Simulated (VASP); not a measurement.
# TaSe2 in VASP: notebook, part 3 of 3

VASP 6.6.1. The steps go on from the part before.

### 4 Relaxation of cell and atoms, PBE+D3(BJ), collinear spin, ferromagnetic start

File INCAR:

```
SYSTEM = TaSe2
ALGO     = Normal         ! electronic algorithm
AMIX     = 0.2          
AMIX_MAG = 0.8          
BMIX     = 1E-4         
BMIX_MAG = 1E-4         
EDIFF    = 1E-6           ! SCF threshold, eV
EDIFFG   = -0.01          ! ionic threshold
ENCUT    = 600            ! plane-wave cutoff, eV
GGA      = PE             ! functional
IBRION   = 2              ! ionic algorithm
ISIF     = 3              ! what is computed and relaxed
ISMEAR   = 0              ! smearing method
ISPIN    = 2              ! spin polarisation
IVDW     = 12             ! dispersion correction
LASPH    = .True.         ! aspherical terms in the spheres
LATTICE_CONSTRAINTS= .TRUE. .TRUE. .FALSE.
LCHARG   = .False.        ! write CHGCAR
LMAXMIX  = 4              ! l up to which the mixer works
LORBIT   = 11             ! projections on sites
LREAL    = .False.        ! projectors in reciprocal space
LWAVE    = .False.        ! write WAVECAR
MAGMOM   = 0 0 1          ! initial moments
NELM     = 150            ! most SCF steps
NSW      = 90             ! ionic steps
PREC     = Accurate       ! precision mode
SIGMA    = 0.03           ! smearing width, eV
```

File KPOINTS:

```
k-points
0
Gamma
  12 12 1
  0 0 0
```

File POSCAR:

```
TaSe2
1.0
    3.4741009300      0.0000000000      0.0000000000
   -1.7370504600      3.0086596600      0.0000000000
    0.0000000000      0.0000000000     21.3311946100
Se Ta
2 1
Direct
    0.3333333300      0.6666666600      0.4219173000
    0.3333333300      0.6666666600      0.5780827000
    0.6666666700      0.3333333400      0.5000000000
```

Potentials or basis: VASP PAW PBE potentials, release 64 (Se, Ta_pv).

Started as:

```
cat potpaw_PBE.64/Se/POTCAR potpaw_PBE.64/Ta_pv/POTCAR > POTCAR
mpirun -np 1 vasp_std > vasp.out
```

OUTCAR:

```text
SYSTEM = TaSe2
   AMIX = 0.2
   AMIX_MAG = 0.8
   EDIFF = 1E-6
   EDIFFG = -0.01
   ENCUT = 600
   GGA = PE
   IBRION = 2
   ISIF = 3
   ISMEAR = 0
   ISPIN = 2
   IVDW = 12
   LASPH = .True.
   LORBIT = 11
   LREAL = .False.
   NELM = 150
   NSW = 90
   PREC = Accurate
 IVDW          = 12

 ion  position               nearest neighbor table
   1  0.333  0.667  0.422-   3 2.61   3 2.61   3 2.61
   2  0.333  0.667  0.578-   3 2.61   3 2.61   3 2.61
   3  0.667  0.333  0.500-   1 2.61   2 2.61   1 2.61   2 2.61   1 2.61   2 2.61

  LATTYP: Found a hexagonal cell.
 ALAT       =     3.4741009300
 C/A-ratio  =     6.1400618577

  Lattice vectors:

 A1 = (   3.4741009300,   0.0000000000,   0.0000000000)
 A2 = (  -1.7370504600,   3.0086596600,   0.0000000000)
 A3 = (   0.0000000000,   0.0000000000,  21.3311946100)

Analysis of symmetry for initial positions (statically):
=====================================================================
 Subroutine PRICEL returns:
 Original cell was already a primitive cell.

 Routine SETGRP: Setting up the symmetry group for a
 hexagonal supercell.

 Subroutine GETGRP returns: Found 12 space group operations
 (whereof 12 operations were pure point group operations)
 out of a pool of 24 trial point group operations.

The static configuration has the point symmetry D_3h.

Analysis of symmetry for dynamics (positions and initial velocities):
=====================================================================
 Subroutine PRICEL returns:
 Original cell was already a primitive cell.

 Routine SETGRP: Setting up the symmetry group for a
 hexagonal supercell.

 Subroutine GETGRP returns: Found 12 space group operations
 (whereof 12 operations were pure point group operations)
 out of a pool of 24 trial point group operations.

The dynamic configuration has the point symmetry D_3h.

Analysis of structural, dynamic, and magnetic symmetry:
=====================================================================
 Subroutine PRICEL returns:
 Original cell was already a primitive cell.
[... 131 lines left out ...]
   AEXX    =    0.0000 exact exchange contribution
   IVDW    =    12    specifies the selected vdW correction
   LEPSILON=     F    determine dielectric tensor
   LRPA    =     F    only Hartree local field effects (RPA)
 conjugate gradient relaxation of ions
 spin polarized calculation
 Gauss-broadening in eV      SIGMA  =   0.03
  energy-cutoff  :      600.00
  volume of cell :      222.96
 maximum number of plane-waves:      7466
 NGX is ok and might be reduce to    28
   NGX = 13   NGY = 13   NGZ = 85

--------------------------------------- Ionic step        1  -------------------------------------------

 number of electron      23.0000000 magnetization       0.0215909

 number of electron      23.0000000 magnetization      -0.0120055

 Free energy of the ion-electron system (eV)
  ---------------------------------------------------
  ext. energy  EPLUGINS =         0.00000000
  ---------------------------------------------------
  free energy    TOTEN  =       -21.25559433 eV

  energy without entropy =      -21.25422556  energy(sigma->0) =      -21.25490994

------------------------ aborting loop because EDIFF is reached ----------------------------------------

 Edisp (eV)   -0.92719

 E8    (eV) :    -0.4453
[... 155 lines left out ...]
--------------------------------------- Ionic step        5  -------------------------------------------

 number of electron      23.0000000 magnetization      -0.0038226

 Free energy of the ion-electron system (eV)
  ---------------------------------------------------
  ext. energy  EPLUGINS =         0.00000000
  ---------------------------------------------------
  free energy    TOTEN  =       -21.24827292 eV

  energy without entropy =      -21.24693656  energy(sigma->0) =      -21.24760474

 E-fermi :  -2.5549     XC(G=0):  -3.5914

 val. band max:       -2.5734993990   @ k =   0.2500   0.1667   0.0000
 cond. band min:      -2.4238604547   @ k =   0.3333   0.1667   0.0000
 fundamental gap:      0.1496389443
 Fermi energy:        -2.5549270445

 spin component 1

 k-point     1 :       0.0000    0.0000    0.0000
  band No.  band energies     occupation
      1     -37.1240      1.00000
      2     -37.0548      1.00000
      3     -37.0548      1.00000
      4     -16.5729      1.00000
      5     -15.3773      1.00000
      6      -7.9988      1.00000
[... 337 lines left out ...]
      2     -37.1886      1.00000
      3     -37.0761      1.00000
      4     -14.7305      1.00000
      5     -14.5671      1.00000
      6      -7.1300      1.00000
[... 8 lines left out ...]
     15       1.6635      0.00000
     16       2.8175      0.00000
 Fermi energy:        -2.5549270445

 spin component 2

 k-point     1 :       0.0000    0.0000    0.0000
  band No.  band energies     occupation
      1     -37.1252      1.00000
      2     -37.0565      1.00000
      3     -37.0565      1.00000
      4     -16.5733      1.00000
      5     -15.3775      1.00000
      6      -8.0002      1.00000
[... 384 lines left out ...]
  FREE ENERGIE OF THE ION-ELECTRON SYSTEM (eV)
  ---------------------------------------------------
  free  energy   TOTEN  =       -22.1926149343 eV

  energy  without entropy=      -22.1912785755  energy(sigma->0) =      -22.19194675

 reached required accuracy - stopping structural energy minimisation

 total charge

# of ion       s       p       d       tot
------------------------------------------
    1        1.469   2.374   0.052   3.895
    2        1.469   2.374   0.052   3.895
    3        0.289   6.181   2.285   8.755
--------------------------------------------------
tot          3.227  10.929   2.389  16.544

 magnetization (x)

# of ion       s       p       d       tot
------------------------------------------
    1       -0.000  -0.000  -0.000  -0.000
    2       -0.000  -0.000  -0.000  -0.000
    3       -0.000  -0.000  -0.002  -0.002
--------------------------------------------------
tot         -0.000  -0.000  -0.002  -0.003
```

OSZICAR:

```text
N       E                     dE             d eps       ncg     rms          rms(c)
DAV:   1     0.137876566769E+03    0.13788E+03   -0.10965E+04  1528   0.121E+03
DAV:   2    -0.849926244175E+01   -0.14638E+03   -0.14443E+03  1608   0.212E+02
DAV:   3    -0.221847945283E+02   -0.13686E+02   -0.13527E+02  1792   0.644E+01
[... 44 lines left out ...]
DAV:   1    -0.212483461068E+02   -0.10583E-03   -0.38506E-02  1216   0.122E+00    0.887E-02
DAV:   2    -0.212483651330E+02   -0.19026E-04   -0.15024E-03  1344   0.236E-01    0.503E-02
DAV:   3    -0.212483150143E+02    0.50119E-04   -0.56023E-05  1632   0.555E-02    0.410E-02
DAV:   4    -0.212482781640E+02    0.36850E-04   -0.60936E-05  1376   0.575E-02    0.303E-02
DAV:   5    -0.212482728308E+02    0.53332E-05   -0.19576E-05  1560   0.309E-02    0.143E-02
DAV:   6    -0.212482729161E+02   -0.85375E-07   -0.14326E-06   624   0.859E-03
   5 F= -.22192615E+02 E0= -.22191947E+02  d E =-.248214E-02  mag=    -0.0037
```

It took 11 min on 1 thread of Intel Xeon Platinum 8488C (Sapphire Rapids), shared host; peak memory 0.57 GiB.

Results:

* Free energy: -22.1926 eV
* Relaxed volume: 72.80 Å³/atom
* Relaxed cell: a = 3.438 Å, b = 3.438 Å, c = 21.331 Å, α = 90.00°, β = 90.00°, γ = 120.00°
* Space group after relaxing (to 0.05 Å): P-6m2 (No. 187)
* Energy gained by relaxing: 3.3 meV/atom
* Ionic steps: 5
* Band gap on the k mesh: none (metal or under the smearing width)
* Net moment: 0.00 μB per cell
* Valence electrons inside the program's atomic spheres: Se 3.90; Ta 8.76
* Dispersion energy per atom: -0.315 eV

The path:
```
step  energy change (eV)  largest force (eV/Å)  pressure (GPa)  volume (Å³)
   1              0.0000                0.0791           -0.34       222.96
   2             -0.0051                0.2534            0.48       217.05
   3             -0.0073                0.1911            0.18       219.15
   4             -0.0096                0.0620            0.06       218.64
   5             -0.0098                0.0008            0.00       218.39
```

Final structure:
```xyz
3
Lattice="3.4383 0.0000 0.0000 -1.7192 2.9777 0.0000 0.0000 0.0000 21.3312" Properties=species:S:1:pos:R:3 pbc="T T T"
Se    0.0000    1.9851    8.9839
Se    0.0000    1.9851   12.3473
Ta    1.7192    0.9926   10.6656
```

Spin-orbit coupling is left out, which matters for the levels of Ta.

### 5 Relaxation of cell and atoms, PBE+D3(BJ), collinear spin, ferromagnetic start

This run uses another cell than the first one, of 72.80 Å³/atom, 0.980 times its volume.

INCAR, as its differences from that of step 4:

```diff
@@ -6,4 +6,4 @@
 BMIX_MAG = 1E-4         
-EDIFF    = 1E-6           ! SCF threshold, eV
-EDIFFG   = -0.01          ! ionic threshold
+EDIFF    = 1E-7           ! SCF threshold, eV
+EDIFFG   = -0.005         ! ionic threshold
 ENCUT    = 600            ! plane-wave cutoff, eV
```

KPOINTS is that of step 4.

File POSCAR:

```
TaSe2                                   
1.0
    3.4383077916     -0.0000000001      0.0000000000
   -1.7191538909      2.9776618929      0.0000000000
    0.0000000000      0.0000000000     21.3311946100
  Se              Ta            
     2     1
Direct
     0.3333333300000021    0.6666666599999971    0.4211642395721532
     0.3333333300000021    0.6666666599999971    0.5788357604278469
     0.6666666699999979    0.3333333400000029    0.5000000000000000
```

Started as:

```
cat potpaw_PBE.64/Se/POTCAR potpaw_PBE.64/Ta_pv/POTCAR > POTCAR
mpirun -np 1 vasp_std > vasp.out
```

Run time: 3.8 min. Hardware: 1 thread of Intel Xeon Platinum 8488C (Sapphire Rapids), shared host; peak memory 0.55 GiB.

The run converged. Its results:

* Free energy: -22.1925 eV
* Band gap on the k mesh: none (metal or under the smearing width)
* Net moment: -0.01 μB per cell
* Valence electrons inside the program's atomic spheres: Se 3.89; Ta 8.76
* Dispersion energy per atom: -0.315 eV

Final structure:
```yaml
crystal:
  lattice:
    - [3.43831, 0.00000, 0.00000]
    - [-1.71915, 2.97766, 0.00000]
    - [0.00000, 0.00000, 21.33119]
  atoms:
    - { symbol: Se, position: [0.33333, 0.66667, 0.42116] }
    - { symbol: Se, position: [0.33333, 0.66667, 0.57884] }
    - { symbol: Ta, position: [0.66667, 0.33333, 0.50000] }
```

Levels at points of the mesh, in eV from the Fermi level:
Spin up:
```
           k point  band 8  band 9  band 10  band 11  band 12  band 13  band 14  band 15
(0.00, 0.00, 0.00)   -1.84   -1.59    -0.77    -0.77     0.68     3.29     3.29     3.38
(0.50, 0.00, 0.00)   -3.56   -2.43    -1.54    -0.82    -0.33     3.25     3.57     4.15
```
Spin down:
```csv
k point,band 7,band 8,band 9,band 10,band 11,band 12,band 13,band 14,band 15,band 16
"(0.00, 0.00, 0.00)",-1.84,-1.84,-1.59,-0.77,-0.77,0.68,3.29,3.29,3.38,3.38
"(0.50, 0.00, 0.00)",-4.32,-3.57,-2.43,-1.54,-0.82,-0.33,3.24,3.57,4.15,4.72
```

Caveat: the relaxation stopped at its first step, so nothing moved. The run has no spin-orbit coupling, so splittings on Ta are missing.
